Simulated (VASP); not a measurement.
# LiC6 (P6/mmm) in VASP: notebook

The runs below take LiC6 through single point, relaxation of cell and atoms, with PBE.

All numbers are computed with VASP 6.6.1; they aren't measurements. Logs are shortened: lines on timing, memory, paths and dates and some standing lists are left out, and cuts for length are marked.

### 1 The structure

The structure is hexagonal, space group P6/mmm (No. 191). The conventional cell has a = 4.324 Å, b = 4.324 Å, c = 3.748 Å, α = 90.00°, β = 90.00°, γ = 120.00°. Around Li (site symmetry 6/mmm) lie 12 C at 2.36 Å. Around C (site symmetry m2m) lie 3 C at 1.44 Å.

The cell comes from a database or a generator and needn't be the stable form of this composition.

### 2 Single point, PBE

INCAR

```
SYSTEM = LiC6
  ALGO = Fast
  EDIFF = 1E-7
  ENCUT = 520
  GGA = PE
  ISIF = 2
  ISMEAR = 0
  LASPH = .True.
  LCHARG = .False.
  LREAL = .False.
  LWAVE = .False.
  NBANDS = 22
  NELM = 100
  PREC = Accurate
  SIGMA = 0.1
```

KPOINTS

```
k-points
0
Gamma
  9 9 10
  0 0 0
```

POSCAR

```
LiC6
1.0
    4.3241431992      0.0000000000      0.0000000000
   -2.1620715996      3.7448178601      0.0000000000
    0.0000000000      0.0000000000      3.7475592327
Li C
1 6
Direct
    0.0000000000      0.0000000000      0.0000000000
    0.0000000000      0.3335931253      0.5000000000
    0.6664068747      0.6664068747      0.5000000000
    0.3335931253      0.0000000000      0.5000000000
    0.0000000000      0.6664068747      0.5000000000
    0.3335931253      0.3335931253      0.5000000000
    0.6664068747      0.0000000000      0.5000000000
```

Potentials or basis: VASP PAW PBE potentials, release 64 (Li_sv, C).

Launch:

```console
cat potpaw_PBE.64/Li_sv/POTCAR potpaw_PBE.64/C/POTCAR > POTCAR
mpirun -np 1 vasp_std > vasp.out
```

OUTCAR:

```text
SYSTEM = LiC6
   EDIFF = 1E-7
   ENCUT = 520
   GGA = PE
   ISIF = 2
   ISMEAR = 0
   LASPH = .True.
   LREAL = .False.
   NELM = 100
   PREC = Accurate

 ion  position               nearest neighbor table
   1  0.000  0.000  0.000-
   2  0.000  0.334  0.500-   5 1.44   7 1.44   6 1.44
   3  0.666  0.666  0.500-   6 1.44   7 1.44   5 1.44
   4  0.334  0.000  0.500-   7 1.44   6 1.44   5 1.44
   5  0.000  0.666  0.500-   2 1.44   4 1.44   3 1.44
   6  0.334  0.334  0.500-   3 1.44   4 1.44   2 1.44
   7  0.666  0.000  0.500-   4 1.44   3 1.44   2 1.44

  LATTYP: Found a hexagonal cell.
 ALAT       =     4.3241431992
 C/A-ratio  =     0.8666593728

  Lattice vectors:

 A1 = (   4.3241431992,   0.0000000000,   0.0000000000)
 A2 = (  -2.1620715996,   3.7448178601,   0.0000000000)
 A3 = (   0.0000000000,   0.0000000000,   3.7475592327)

Analysis of symmetry for initial positions (statically):
=====================================================================
 Subroutine PRICEL returns:
 Original cell was already a primitive cell.

 Routine SETGRP: Setting up the symmetry group for a
 hexagonal supercell.

 Subroutine GETGRP returns: Found 24 space group operations
 (whereof 24 operations were pure point group operations)
 out of a pool of 24 trial point group operations.

The static configuration has the point symmetry D_6h.

Analysis of symmetry for dynamics (positions and initial velocities):
=====================================================================
 Subroutine PRICEL returns:
 Original cell was already a primitive cell.

 Routine SETGRP: Setting up the symmetry group for a
 hexagonal supercell.

 Subroutine GETGRP returns: Found 24 space group operations
 (whereof 24 operations were pure point group operations)
 out of a pool of 24 trial point group operations.

The dynamic configuration has the point symmetry D_6h.

 Subroutine INISYM returns: Found 24 space group operations
 (whereof 24 operations are pure point group operations),
 and found     1 'primitive' translations

----------------------------------------------------------------------------------------

                                     Primitive cell

  volume of cell :      60.6847

[... 95 lines left out ...]
   LASPH  =      T    aspherical Exc in radial PAW
   ENCUT  =  520.0 eV  38.22 Ry    6.18 a.u.   8.04  8.04  6.97*2*pi/ulx,y,z
   NELM   =    100;   NELMIN=  2; NELMDL= -5     # of ELM steps
   EDIFF  = 0.1E-06   stopping-criterion for ELM
   LREAL  =      F    real-space projection
   EDIFFG = 0.1E-05   stopping-criterion for IOM
   NSW    =      0    number of steps for IOM
   IBRION =     -1    ionic relax: 0-MD 1-quasi-New 2-CG
   NFREE  =      0    steps in history (QN), initial steepest desc. (CG)
   ISIF   =      2    stress and relaxation
   ISYM   =      2    0-nonsym 1-usesym 2-fastsym
   POTIM  = 0.5000    time-step for ionic-motion
   TEBEG  =    0.0;   TEEND  =   0.0 temperature during run
   PSTRESS=    0.0 pullay stress
   NELECT =      27.0000    total number of electrons
   NUPDOWN=      -1.0000    fix difference up-down
   EMIN   =  10.00;   EMAX   =-10.00  energy-range for DOS
   EFERMI =   0.00;   METHOD = LEGACY
   ISMEAR =     0;   SIGMA  =   0.10  broadening in eV -4-tet -1-fermi 0-gaus
   EFERMI_NEDOS =   21; number of points for ismear=-14 and -15
   IALGO  =     68    algorithm
   IMIX   =      4    mixing-type and parameters
     AMIX     =   0.40;   BMIX     =  1.00
     AMIX_MAG =   1.60;   BMIX_MAG =  1.00
  volume/ion in A,a.u.               =       8.67        58.50
  Fermi-wavevector in a.u.,A,eV,Ry     =   1.249788  2.361757 21.251890  1.561970
  Thomas-Fermi vector in A             =   2.383812
   LORBIT       =      0    0 simple, 1 ext, 2 COOP (PROOUT), +10 PAW based schemes
   GGA     = PE    functional components
   LHFCALC =     F    Hartree Fock is set to
   AEXX    =    0.0000 exact exchange contribution
   IVDW    =     0    specifies the selected vdW correction
   LEPSILON=     F    determine dielectric tensor
   LRPA    =     F    only Hartree local field effects (RPA)
 non-spin polarized calculation
 RMM-DIIS sequential band-by-band and
 Gauss-broadening in eV      SIGMA  =   0.10
  energy-cutoff  :      520.00
  volume of cell :       60.68
 maximum number of plane-waves:      1650
   NGX = 17   NGY = 17   NGZ = 13

 number of electron      27.0000006 magnetization

 Free energy of the ion-electron system (eV)
  ---------------------------------------------------
  ext. energy  EPLUGINS =         0.00000000
  ---------------------------------------------------
  free energy    TOTEN  =       -57.33555865 eV

  energy without entropy =      -57.32735800  energy(sigma->0) =      -57.33145833

 E-fermi :   6.2454     XC(G=0): -10.1896

 val. band max:        6.2410763139   @ k =   0.1111   0.1111   0.2000
 cond. band min:       6.2486414747   @ k =   0.3333   0.1111   0.4000
 fundamental gap:      0.0075651608
 Fermi energy:         6.2454279364

 k-point     1 :       0.0000    0.0000    0.0000
  band No.  band energies     occupation
      1     -41.5579      2.00000
      2     -14.4699      2.00000
      3      -7.8084      2.00000
      4      -7.8084      2.00000
      5      -7.5272      2.00000
      6      -7.5272      2.00000
[... 589 lines left out ...]
     21      12.1539      0.00000
     22      12.2598      0.00000

 [... further k-points ...]
[... 5 lines left out ...]
  --------------------------------------------------------------------------------------
  -------------------------------------------------------------------------------------
  Total        0.2112432      0.2112432     -0.0325225      0.0000000     -0.0000000     -0.0000000
  in kB        5.5771727      5.5771727     -0.8586488      0.0000000     -0.0000000     -0.0000000
  external PRESSURE =       3.4318989 kB  Pullay stress =       0.0000000 kB

 VOLUME and BASIS-vectors are now :
 -----------------------------------------------------------------------------
  energy-cutoff  :      520.00
  volume of cell :       60.68
      direct lattice vectors                 reciprocal lattice vectors
     4.324143199  0.000000000  0.000000000     0.231259686  0.133517842  0.000000000
    -2.162071600  3.744817860  0.000000000     0.000000000  0.267035684  0.000000000
     0.000000000  0.000000000  3.747559233     0.000000000  0.000000000  0.266840345

 POSITION                                       TOTAL-FORCE (eV/Angst)
 -----------------------------------------------------------------------------------
      0.00000      0.00000      0.00000        -0.000000     -0.000000      0.000000
     -0.72125      1.24925      1.87378        -0.001782      0.003087      0.000000
      1.44082      2.49557      1.87378        -0.001782     -0.003087      0.000000
      1.44250      0.00000      1.87378         0.003564     -0.000000      0.000000
     -1.44082      2.49557      1.87378         0.001782     -0.003087     -0.000000
      0.72125      1.24925      1.87378         0.001782      0.003087     -0.000000
      2.88164      0.00000      1.87378        -0.003564     -0.000000     -0.000000
 -----------------------------------------------------------------------------------
    total drift:                                0.000000      0.000000     -0.000000

  FREE ENERGIE OF THE ION-ELECTRON SYSTEM (eV)
  ---------------------------------------------------
  free  energy   TOTEN  =       -57.3355586473 eV

  energy  without entropy=      -57.3273580038  energy(sigma->0) =      -57.33145833
```

Wall time 67 s (1 thread of Intel Xeon 6975P-C (Granite Rapids), shared host); peak memory 0.2 GiB.

Results:

```yaml
Free_energy: -57.3356 eV
Largest_force: 0.004 eV/Å
Band_gap_on_the_k_mesh: none (metal or under the smearing width)
```

Forces on the atoms (eV/Å):
```
Li   0.000  0.000  0.000
C   -0.002  0.003  0.000
C   -0.002 -0.003  0.000
C    0.004  0.000  0.000
C    0.002 -0.003  0.000
C    0.002  0.003  0.000
C   -0.004  0.000  0.000
```

Caveat: the cutoff is under 1.25 times the usual one of these potentials, so pressure, stress and relaxed cells hold a basis-set (Pulay) error.

### 3 Relaxation of cell and atoms, PBE

This run uses another cell than the first one, of 8.38 Å³/atom, 0.966 times its volume.

INCAR

```
PREC = Accurate ; ENCUT = 600
EDIFF = 1E-7 ; ISMEAR = 0
SIGMA = 0.1 ; LREAL = False
LASPH = True ; NELM = 100
ALGO = Fast ; ISIF = 3
LWAVE = False ; LCHARG = False
GGA = PE ; IBRION = 2
NSW = 100 ; EDIFFG = -0.01
```

KPOINTS

```
regular mesh
0
Gamma
  9 9 10
```

POSCAR

```
LiC6
1.0
    4.3069321529      0.0000000000      0.0000000000
   -2.1534660765      3.7299126568      0.0000000000
    0.0000000000      0.0000000000      3.6495039000
Li C
1 6
Direct
    0.0000000000      0.0000000000      0.0000000000
    0.0000000000      0.3336124000      0.5000000000
    0.6663876000      0.6663876000      0.5000000000
    0.3336124000      0.0000000000      0.5000000000
    0.0000000000      0.6663876000      0.5000000000
    0.3336124000      0.3336124000      0.5000000000
    0.6663876000      0.0000000000      0.5000000000
```

Potentials or basis: VASP PAW PBE potentials, release 64 (Li_sv, C).

Launch:

```console
cat potpaw_PBE.64/Li_sv/POTCAR potpaw_PBE.64/C/POTCAR > POTCAR
mpirun -np 1 vasp_std > vasp.out
```

Wall time 6.1 min (1 thread of Intel Xeon 6975P-C (Granite Rapids), shared host); peak memory 0.24 GiB.

Results (log left out):

| Property | Result |
| --- | --- |
| Free energy | -57.3449 eV |
| Relaxed volume | 8.64 Å³/atom |
| Relaxed cell | a = 4.325 Å, b = 4.325 Å, c = 3.733 Å, α = 90.00°, β = 90.00°, γ = 120.00° |
| Space group after relaxing (to 0.05 Å) | P6/mmm (No. 191) |
| Energy gained by relaxing | 1.9 meV/atom |
| Ionic steps | 9 |
| Pressure after relaxing | 0.0 GPa |
| Band gap on the k mesh | none (metal or under the smearing width) |

Step by step:
```tsv
step	energy change (eV)	largest force (eV/Å)	pressure (GPa)	volume (Å³)
1	0.0000	0.0097	3.51	58.63
2	0.0114	0.0300	-4.53	60.20
3	-0.0075	0.0068	0.30	59.23
4	-0.0092	0.0139	0.24	59.43
5	-0.0122	0.0765	0.06	60.03
6	-0.0096	0.2034	-0.23	61.24
7	-0.0126	0.1109	-0.02	60.36
8	-0.0130	0.0522	0.00	60.51
9	-0.0131	0.0000	-0.01	60.46
```

Final structure:
```xyz
7
Lattice="4.3248 0.0000 0.0000 -2.1624 3.7453 0.0000 0.0000 0.0000 3.7327" Properties=species:S:1:pos:R:3 pbc="T T T"
Li    0.0000    0.0000    0.0000
C    -0.7214    1.2495    1.8664
C     1.4410    2.4959    1.8664
C     1.4428    0.0000    1.8664
C    -1.4410    2.4959    1.8664
C     0.7214    1.2495    1.8664
C     2.8820    0.0000    1.8664
```

Levels at points of the mesh, in eV from the Fermi level:
| k point | band 10 | band 11 | band 12 | band 13 | band 14 | band 15 | band 16 | band 17 |
| --- | --- | --- | --- | --- | --- | --- | --- | --- |
| (0.00, 0.00, 0.00) | -4.32 | -4.32 | -1.43 | -1.43 | -1.09 | -1.09 | 1.44 | 6.38 |
| (0.00, 0.00, 0.50) | -4.31 | -4.31 | -2.67 | -2.67 | -1.94 | -1.94 | 6.27 | 6.70 |

Caveat: the cutoff is under 1.25 times the usual one of these potentials, so pressure, stress and relaxed cells hold a basis-set (Pulay) error.

### 4 Single point, PBE

This run uses another cell than the first one, of 8.38 Å³/atom, 0.966 times its volume.

INCAR

```
  PREC = Accurate
  ENCUT = 520
  EDIFF = 1E-7
  ISMEAR = 0
  SIGMA = 0.1
  LREAL = False
  LASPH = True
  NELM = 100
  ALGO = Fast
  ISIF = 2
  LWAVE = False
  LCHARG = False
  GGA = PE
  NBANDS = 22
```

KPOINTS

```
regular mesh
0
Gamma
  6 6 6
```

POSCAR is that of step 3.

Launch:

```console
cat potpaw_PBE.64/Li_sv/POTCAR potpaw_PBE.64/C/POTCAR > POTCAR
mpirun -np 1 vasp_std > vasp.out
```

Wall time 26 s (1 thread of Intel Xeon 6975P-C (Granite Rapids), shared host); peak memory 0.17 GiB.

It converged, with:

```yaml
Free_energy: -57.3271 eV
Largest_force: 0.028 eV/Å
Band_gap_on_the_k_mesh: none (metal or under the smearing width)
```

Forces on the atoms (eV/Å):
```
Li   0.000  0.000  0.000
C   -0.014  0.024  0.000
C   -0.014 -0.024  0.000
C    0.028  0.000  0.000
C    0.014 -0.024  0.000
C    0.014  0.024  0.000
C   -0.028  0.000  0.000
```

Levels at points of the mesh, in eV from the Fermi level:
| k point | band 9 | band 10 | band 11 | band 12 | band 13 | band 14 | band 15 | band 16 | band 17 | band 18 |
| --- | --- | --- | --- | --- | --- | --- | --- | --- | --- | --- |
| (0.00, 0.00, 0.00) | -8.76 | -4.43 | -4.43 | -1.48 | -1.48 | -1.13 | -1.13 | 1.53 | 6.35 | 6.35 |
| (0.50, 0.00, 0.00) | -7.76 | -7.69 | -6.75 | -6.30 | -3.61 | 0.36 | 2.76 | 4.15 | 4.87 | 4.92 |
| (0.00, 0.00, 0.50) | -9.90 | -4.41 | -4.41 | -2.86 | -2.86 | -2.10 | -2.10 | 6.48 | 6.68 | 6.68 |
| (0.50, 0.00, 0.50) | -7.80 | -7.74 | -7.66 | -7.63 | -4.89 | -0.71 | 4.07 | 4.11 | 5.51 | 7.71 |

Caveat: the cutoff is under 1.25 times the usual one of these potentials, so pressure, stress and relaxed cells hold a basis-set (Pulay) error.

### 5 Overview

```tsv
task	cell	k mesh	cutoff (eV)	gap on the mesh (eV)
single point	P6/mmm, 8.67 Å³/atom	9 × 9 × 10	520	none
relaxation of cell and atoms	relaxed	9 × 9 × 10	600	none
single point	P6/mmm, 8.38 Å³/atom	6 × 6 × 6	520	none
```

Alike in all rows: level PBE; potentials or basis VASP PAW PBE potentials, release 64 (Li_sv, C); no spin polarisation; smearing gaussian 0.1 eV.

Caveats: the cutoff is under 1.25 times the usual one of these potentials, so pressure, stress and relaxed cells hold a basis-set (Pulay) error.

Total energies depend on the potentials used, so only differences within one code and one set of settings carry meaning.
